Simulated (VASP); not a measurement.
# PIr2 (Fm-3m) in VASP: further runs, part 2 of 2

VASP 6.6.1. Earlier steps stand in the parts before.

### Step 4. Single point, r2SCAN

This run uses another cell than the first one, of 15.26 Å³/atom.

Input file POSCAR:

```
PIr2
1.0
    0.0000000000      2.8394150595      2.8394150595
    2.8394150595      0.0000000000      2.8394150595
    2.8394150595      2.8394150595      0.0000000000
P Ir
1 2
Direct
    0.0000000000      0.0000000000      0.0000000000
    0.2500000000      0.2500000000      0.2500000000
    0.7500000000      0.7500000000      0.7500000000
```

Input file INCAR.step1:

```
ALGO = Normal ; EDIFF = 1E-5
ENCUT = 550 ; GGA = PE
GGA_COMPAT = F ; ISMEAR = 0
LASPH = T ; LCHARG = F
LREAL = F ; LWAVE = T
NBANDS = 18 ; NELM = 120
PREC = Accurate ; SIGMA = 0.1
```

Input file INCAR.step2:

```
ALGO = Normal ; EDIFF = 1E-6
ENCUT = 550 ; GGA_COMPAT = F
ISIF = 2 ; ISMEAR = 0
ISTART = 1 ; LASPH = T
LCHARG = T ; LELF = T
LMIXTAU = T ; LREAL = F
LVHAR = T ; LWAVE = F
METAGGA = R2SCAN ; NBANDS = 18
NELM = 120 ; PREC = Accurate
SIGMA = 0.1
```

Input file KPOINTS:

```
k-points
0
Gamma
  8 8 8
```

Potentials or basis: VASP PAW PBE potentials, release 64 (P, Ir).

Started as:

```bash
$ cat potpaw_PBE.64/P/POTCAR potpaw_PBE.64/Ir/POTCAR > POTCAR
$ cp INCAR.step1 INCAR
$ mpirun -np 1 vasp_std > vasp.out
$ cp INCAR.step2 INCAR
$ mpirun -np 1 vasp_std > vasp.out
```

OUTCAR:

```text
EDIFF = 1E-6
   ENCUT = 550
   ISIF = 2
   ISMEAR = 0
   ISTART = 1
   LASPH = T
   LREAL = F
   METAGGA = R2SCAN
   NELM = 120
   PREC = Accurate

 ion  position               nearest neighbor table
   1  0.000  0.000  0.000-   3 2.46   3 2.46   3 2.46   2 2.46   2 2.46   2 2.46   3 2.46   2 2.46

   2  0.250  0.250  0.250-   1 2.46   1 2.46   1 2.46   1 2.46   3 2.84   3 2.84   3 2.84   3 2.84
                             3 2.84   3 2.84
   3  0.750  0.750  0.750-   1 2.46   1 2.46   1 2.46   1 2.46   2 2.84   2 2.84   2 2.84   2 2.84
                             2 2.84   2 2.84

  LATTYP: Found a face centered cubic cell.
 ALAT       =     5.6788301190

  Lattice vectors:

 A1 = (   0.0000000000,   2.8394150595,   2.8394150595)
 A2 = (   2.8394150595,   0.0000000000,   2.8394150595)
 A3 = (   2.8394150595,   2.8394150595,   0.0000000000)

Analysis of symmetry for initial positions (statically):
=====================================================================
 Subroutine PRICEL returns:
 Original cell was already a primitive cell.

 Routine SETGRP: Setting up the symmetry group for a
 face centered cubic supercell.

 Subroutine GETGRP returns: Found 48 space group operations
 (whereof 48 operations were pure point group operations)
 out of a pool of 48 trial point group operations.

The static configuration has the point symmetry O_h .

Analysis of symmetry for dynamics (positions and initial velocities):
=====================================================================
 Subroutine PRICEL returns:
 Original cell was already a primitive cell.

 Routine SETGRP: Setting up the symmetry group for a
 face centered cubic supercell.

 Subroutine GETGRP returns: Found 48 space group operations
 (whereof 48 operations were pure point group operations)
 out of a pool of 48 trial point group operations.

The dynamic configuration has the point symmetry O_h .

[... 116 lines left out ...]
   EFERMI_NEDOS =   21; number of points for ismear=-14 and -15
   IALGO  =     38    algorithm
   IMIX   =      4    mixing-type and parameters
     AMIX     =   0.40;   BMIX     =  1.00
     AMIX_MAG =   1.60;   BMIX_MAG =  1.00
  volume/ion in A,a.u.               =      15.26       102.99
  Fermi-wavevector in a.u.,A,eV,Ry     =   1.301403  2.459296 23.043514  1.693650
  Thomas-Fermi vector in A             =   2.432539
   LORBIT       =      0    0 simple, 1 ext, 2 COOP (PROOUT), +10 PAW based schemes
   METAGGA = R2SCAN    functional components
   LHFCALC =     F    Hartree Fock is set to
   AEXX    =    0.0000 exact exchange contribution
   IVDW    =     0    specifies the selected vdW correction
   LEPSILON=     F    determine dielectric tensor
   LRPA    =     F    only Hartree local field effects (RPA)
 non-spin polarized calculation
 Gauss-broadening in eV      SIGMA  =   0.10
  energy-cutoff  :      550.00
  volume of cell :       45.78
 maximum number of plane-waves:      1363
   NGX = 15   NGY = 15   NGZ = 15

 number of electron      23.0000000 magnetization

 Free energy of the ion-electron system (eV)
  ---------------------------------------------------
  ext. energy  EPLUGINS =         0.00000000
  ---------------------------------------------------
  free energy    TOTEN  =      -114.97015984 eV

  energy without entropy =     -114.96817633  energy(sigma->0) =     -114.96916809

 E-fermi :   8.6697     XC(G=0): -13.5544

 val. band max:        8.5592468565   @ k =   0.5000   0.3750   0.1250
 cond. band min:       8.6917910558   @ k =   0.1250   0.1250   0.0000
 fundamental gap:      0.1325441992
 Fermi energy:         8.6697432771

 k-point     1 :       0.0000    0.0000    0.0000
  band No.  band energies     occupation
      1      -5.8190      2.00000
      2       1.3645      2.00000
      3       1.3645      2.00000
      4       1.3645      2.00000
      5       3.1634      2.00000
      6       3.1634      2.00000
[... 481 lines left out ...]
      5       4.5470      2.00000
      6       4.9247      2.00000
[... 10 lines left out ...]
     17      17.4081      0.00000
     18      18.0755      0.00000

 [... further k-points ...]

------------------------ aborting loop because EDIFF is reached ----------------------------------------

  FORCE on cell =-STRESS in cart. coord.  units (eV):
  Direction    XX          YY          ZZ          XY          YZ          ZX
  --------------------------------------------------------------------------------------
  -------------------------------------------------------------------------------------
  Total       -4.7241911     -4.7241911     -4.7241911     -0.0000000     -0.0000000      0.0000000
  in kB     -165.3184772   -165.3184772   -165.3184772     -0.0000000     -0.0000000      0.0000000
  external PRESSURE =    -165.3184772 kB  Pullay stress =       0.0000000 kB

 VOLUME and BASIS-vectors are now :
 -----------------------------------------------------------------------------
  energy-cutoff  :      550.00
  volume of cell :       45.78
      direct lattice vectors                 reciprocal lattice vectors
     0.000000000  2.839415059  2.839415059    -0.176092607  0.176092607  0.176092607
     2.839415059  0.000000000  2.839415059     0.176092607 -0.176092607  0.176092607
     2.839415059  2.839415059  0.000000000     0.176092607  0.176092607 -0.176092607

 POSITION                                       TOTAL-FORCE (eV/Angst)
 -----------------------------------------------------------------------------------
      0.00000      0.00000      0.00000        -0.000000     -0.000000     -0.000000
      1.41971      1.41971      1.41971        -0.000000     -0.000000      0.000000
      4.25912      4.25912      4.25912         0.000000      0.000000      0.000000
 -----------------------------------------------------------------------------------
    total drift:                               -0.000000     -0.000000      0.000000

  FREE ENERGIE OF THE ION-ELECTRON SYSTEM (eV)
  ---------------------------------------------------
  free  energy   TOTEN  =      -114.9701598444 eV

  energy  without entropy=     -114.9681763298  energy(sigma->0) =     -114.96916809
```

OUTCAR.step1:

```text
EDIFF = 1E-5
   ENCUT = 550
   GGA = PE
   ISMEAR = 0
[... 732 lines left out ...]
      0.00000      0.00000      0.00000         0.000000      0.000000      0.000000
      1.41971      1.41971      1.41971         0.000000      0.000000     -0.000000
      4.25912      4.25912      4.25912        -0.000000     -0.000000      0.000000
 -----------------------------------------------------------------------------------
    total drift:                               -0.000000     -0.000000      0.000000

  FREE ENERGIE OF THE ION-ELECTRON SYSTEM (eV)
  ---------------------------------------------------
  free  energy   TOTEN  =       -24.2127791996 eV

  energy  without entropy=      -24.2099156136  energy(sigma->0) =      -24.21134741
```

OSZICAR.step1:

```text
N       E                     dE             d eps       ncg     rms          rms(c)
DAV:   1     0.191657331859E+03    0.19166E+03   -0.10528E+04  1044   0.123E+03
DAV:   2    -0.150840732607E+02   -0.20674E+03   -0.19544E+03  1048   0.339E+02
DAV:   3    -0.250275216154E+02   -0.99434E+01   -0.97608E+01  1380   0.789E+01
DAV:   4    -0.252204292100E+02   -0.19291E+00   -0.19221E+00  1320   0.108E+01
DAV:   5    -0.252240568669E+02   -0.36277E-02   -0.36272E-02  1234   0.143E+00    0.200E+01
DAV:   6    -0.243022609829E+02    0.92180E+00   -0.27524E+00  1406   0.185E+01    0.756E+00
DAV:   7    -0.242367547384E+02    0.65506E-01   -0.10238E-01  1224   0.276E+00    0.424E+00
DAV:   8    -0.242138503607E+02    0.22904E-01   -0.43017E-02  1094   0.123E+00    0.694E-01
DAV:   9    -0.242128302056E+02    0.10202E-02   -0.30429E-03  1198   0.395E-01    0.412E-01
DAV:  10    -0.242127831058E+02    0.47100E-04   -0.63717E-04  1266   0.232E-01    0.530E-02
DAV:  11    -0.242127791996E+02    0.39062E-05   -0.35143E-05  1148   0.611E-02
   1 F= -.24212779E+02 E0= -.24211347E+02  d E =-.286359E-02
```

Wall time 84 s (1 thread of Intel Xeon 8481C, shared host); peak memory 0.2 GiB.

Results:

* Free energy: -114.9702 eV
* Pressure: -16.5 GPa
* Band gap on the k mesh: zero (an odd number of electrons rules out a gap without spin polarisation)

Levels at points of the mesh, in eV from the Fermi level:
```tsv
k point	band 9	band 10	band 11	band 12	band 13	band 14	band 15	band 16
(0.00, 0.00, 0.00)	-0.62	0.60	1.49	1.49	4.26	4.26	4.26	5.03
(0.50, 0.00, 0.00)	-2.65	-2.41	-2.41	-2.36	3.47	4.11	4.11	8.19
(0.50, 0.50, 0.00)	-2.34	-0.77	-0.77	-0.19	1.36	1.60	5.21	6.31
```

Caveat: the cell stands under tension; the PAW data sets were made with another functional, which shifts forces and pressure a little; spin-orbit coupling is left out, which moves the levels of the heavy elements.

### Step 5. Single point, r2SCAN

This run uses another cell than the first one, of 14.51 Å³/atom.

Input file POSCAR:

```
PIr2
1.0
    0.0000000000      2.7918845164      2.7918845164
    2.7918845164      0.0000000000      2.7918845164
    2.7918845164      2.7918845164      0.0000000000
P Ir
1 2
Direct
    0.0000000000      0.0000000000      0.0000000000
    0.2500000000      0.2500000000      0.2500000000
    0.7500000000      0.7500000000      0.7500000000
```

Input file INCAR.step1:

```
SYSTEM = PIr2
  PREC = Accurate
  ENCUT = 550
  ISMEAR = 0
  SIGMA = 0.1
  LREAL = .False.
  LASPH = .True.
  NELM = 120
  NBANDS = 18
  GGA = PE
  ALGO = Normal
  EDIFF = 1E-5
  LWAVE = .True.
  LCHARG = .False.
  GGA_COMPAT = .False.
```

Input file INCAR.step2:

```
SYSTEM = PIr2
  PREC = Accurate
  ENCUT = 550
  EDIFF = 1E-6
  ISMEAR = 0
  SIGMA = 0.1
  LREAL = .False.
  LASPH = .True.
  NELM = 120
  ALGO = Normal
  ISIF = 2
  LWAVE = .False.
  LCHARG = .True.
  METAGGA = R2SCAN
  LMIXTAU = .True.
  LELF = .True.
  LVHAR = .True.
  NBANDS = 18
  ISTART = 1
  GGA_COMPAT = .False.
```

Input file KPOINTS:

```
Automatic mesh
0
Gamma
  8 8 8
  0 0 0
```

Potentials or basis: VASP PAW PBE potentials, release 64 (P, Ir).

Started as:

```bash
$ cat potpaw_PBE.64/P/POTCAR potpaw_PBE.64/Ir/POTCAR > POTCAR
$ cp INCAR.step1 INCAR
$ mpirun -np 1 vasp_std > vasp.out
$ cp INCAR.step2 INCAR
$ mpirun -np 1 vasp_std > vasp.out
```

OUTCAR:

```text
SYSTEM = PIr2
   PREC = Accurate
   ENCUT = 550
   EDIFF = 1E-6
   ISMEAR = 0
   LREAL = .False.
   LASPH = .True.
   NELM = 120
   ISIF = 2
   METAGGA = R2SCAN
   ISTART = 1

 ion  position               nearest neighbor table
   1  0.000  0.000  0.000-   2 2.42   3 2.42   3 2.42   3 2.42   3 2.42   2 2.42   2 2.42   2 2.42

   2  0.250  0.250  0.250-   1 2.42   1 2.42   1 2.42   1 2.42   3 2.79   3 2.79   3 2.79   3 2.79
                             3 2.79   3 2.79
   3  0.750  0.750  0.750-   1 2.42   1 2.42   1 2.42   1 2.42   2 2.79   2 2.79   2 2.79   2 2.79
                             2 2.79   2 2.79

  LATTYP: Found a face centered cubic cell.
 ALAT       =     5.5837690328

  Lattice vectors:

 A1 = (   0.0000000000,   2.7918845164,   2.7918845164)
 A2 = (   2.7918845164,   0.0000000000,   2.7918845164)
 A3 = (   2.7918845164,   2.7918845164,   0.0000000000)

Analysis of symmetry for initial positions (statically):
=====================================================================
 Subroutine PRICEL returns:
 Original cell was already a primitive cell.

 Routine SETGRP: Setting up the symmetry group for a
 face centered cubic supercell.
[... 168 lines left out ...]

 E-fermi :   9.4218     XC(G=0): -13.8662

 val. band max:        9.2933636494   @ k =   0.5000   0.3750   0.1250
 cond. band min:       9.4606221810   @ k =   0.1250   0.1250   0.0000
 fundamental gap:      0.1672585316
 Fermi energy:         9.4218002244

 k-point     1 :       0.0000    0.0000    0.0000
  band No.  band energies     occupation
      1      -5.5226      2.00000
      2       1.6522      2.00000
      3       1.6522      2.00000
      4       1.6522      2.00000
      5       3.4859      2.00000
      6       3.4859      2.00000
[... 481 lines left out ...]
      5       4.9492      2.00000
      6       5.3996      2.00000
[... 10 lines left out ...]
     17      18.5380      0.00000
     18      19.0931      0.00000

 [... further k-points ...]

------------------------ aborting loop because EDIFF is reached ----------------------------------------

  FORCE on cell =-STRESS in cart. coord.  units (eV):
  Direction    XX          YY          ZZ          XY          YZ          ZX
  --------------------------------------------------------------------------------------
  -------------------------------------------------------------------------------------
  Total       -1.1000975     -1.1000975     -1.1000975      0.0000000      0.0000000     -0.0000000
  in kB      -40.4966804    -40.4966804    -40.4966804      0.0000000      0.0000000     -0.0000000
  external PRESSURE =     -40.4966804 kB  Pullay stress =       0.0000000 kB

 VOLUME and BASIS-vectors are now :
 -----------------------------------------------------------------------------
  energy-cutoff  :      550.00
  volume of cell :       43.52
      direct lattice vectors                 reciprocal lattice vectors
     0.000000000  2.791884516  2.791884516    -0.179090502  0.179090502  0.179090502
     2.791884516  0.000000000  2.791884516     0.179090502 -0.179090502  0.179090502
     2.791884516  2.791884516  0.000000000     0.179090502  0.179090502 -0.179090502

 POSITION                                       TOTAL-FORCE (eV/Angst)
 -----------------------------------------------------------------------------------
      0.00000      0.00000      0.00000        -0.000000     -0.000000     -0.000000
      1.39594      1.39594      1.39594         0.000000      0.000000      0.000000
      4.18783      4.18783      4.18783        -0.000000     -0.000000     -0.000000
 -----------------------------------------------------------------------------------
    total drift:                               -0.000000      0.000000      0.000000

  FREE ENERGIE OF THE ION-ELECTRON SYSTEM (eV)
  ---------------------------------------------------
  free  energy   TOTEN  =      -115.1199564222 eV

  energy  without entropy=     -115.1184304749  energy(sigma->0) =     -115.11919345
```

OSZICAR.step1:

```text
N       E                     dE             d eps       ncg     rms          rms(c)
DAV:   1     0.192035343766E+03    0.19204E+03   -0.10695E+04  1044   0.124E+03
DAV:   2    -0.153381684500E+02   -0.20737E+03   -0.19638E+03  1044   0.341E+02
DAV:   3    -0.251281225965E+02   -0.97900E+01   -0.95976E+01  1360   0.793E+01
DAV:   4    -0.253255509156E+02   -0.19743E+00   -0.19681E+00  1242   0.109E+01
DAV:   5    -0.253297682740E+02   -0.42174E-02   -0.42165E-02  1306   0.155E+00    0.229E+01
DAV:   6    -0.243871170257E+02    0.94265E+00   -0.25734E+00  1396   0.181E+01    0.882E+00
DAV:   7    -0.243161021576E+02    0.71015E-01   -0.10143E-01  1100   0.250E+00    0.460E+00
DAV:   8    -0.242922872412E+02    0.23815E-01   -0.34821E-02  1110   0.106E+00    0.729E-01
DAV:   9    -0.242914910367E+02    0.79620E-03   -0.27850E-03  1160   0.396E-01    0.387E-01
DAV:  10    -0.242914556533E+02    0.35383E-04   -0.53157E-04  1292   0.214E-01    0.684E-02
DAV:  11    -0.242914423691E+02    0.13284E-04   -0.37909E-05  1206   0.582E-02    0.273E-02
DAV:  12    -0.242914421206E+02    0.24856E-06   -0.47030E-06   688   0.133E-02
   1 F= -.24291442E+02 E0= -.24290293E+02  d E =-.229752E-02
```

It took 2.6 min on 1 thread of Intel Xeon 8481C, shared host; peak memory 0.18 GiB.

What came out:

| Property | Result |
| --- | --- |
| Free energy | -115.1200 eV |
| Pressure | -4.0 GPa |
| Band gap on the k mesh | zero (an odd number of electrons rules out a gap without spin polarisation) |

Levels at points of the mesh, in eV from the Fermi level:
```
           k point  band 10  band 11  band 12  band 13  band 14  band 15
(0.00, 0.00, 0.00)     0.76     1.65     1.65     4.53     4.53     4.53
(0.50, 0.00, 0.00)    -2.60    -2.60    -2.53     3.88     4.43     4.43
(0.50, 0.50, 0.00)    -0.86    -0.86    -0.17     1.51     1.77     5.56
```

Caveat: the cell stands under tension; the PAW data sets were made with another functional, which shifts forces and pressure a little; spin-orbit coupling is left out, which moves the levels of the heavy elements.

### Step 6. The runs side by side

| cell | gap on the mesh (eV) | pressure (GPa) |
| --- | --- | --- |
| a = 3.982 Å, angles 60.0°, 3 atoms | none | -10.8 |
| a = 3.879 Å, angles 60.0°, 3 atoms | none | 13.1 |
| a = 4.016 Å, angles 60.0°, 3 atoms | none | -16.5 |
| a = 3.948 Å, angles 60.0°, 3 atoms | none | -4.0 |

Alike in all rows: task single point; level r2SCAN; potentials or basis VASP PAW PBE potentials, release 64 (P, Ir); no spin polarisation; k mesh 8 × 8 × 8; cutoff (eV) 550; smearing gaussian 0.1 eV.

Caveats: the PAW data sets were made with another functional, which shifts forces and pressure a little; spin-orbit coupling is left out, which moves the levels of the heavy elements; the cell stands under tension (at least some runs); the cell stands under pressure (at least some runs).

Absolute energies hang on the potentials; compare differences alone.

The gap in the log of VASP goes by the Fermi energy; the results here count the filled bands.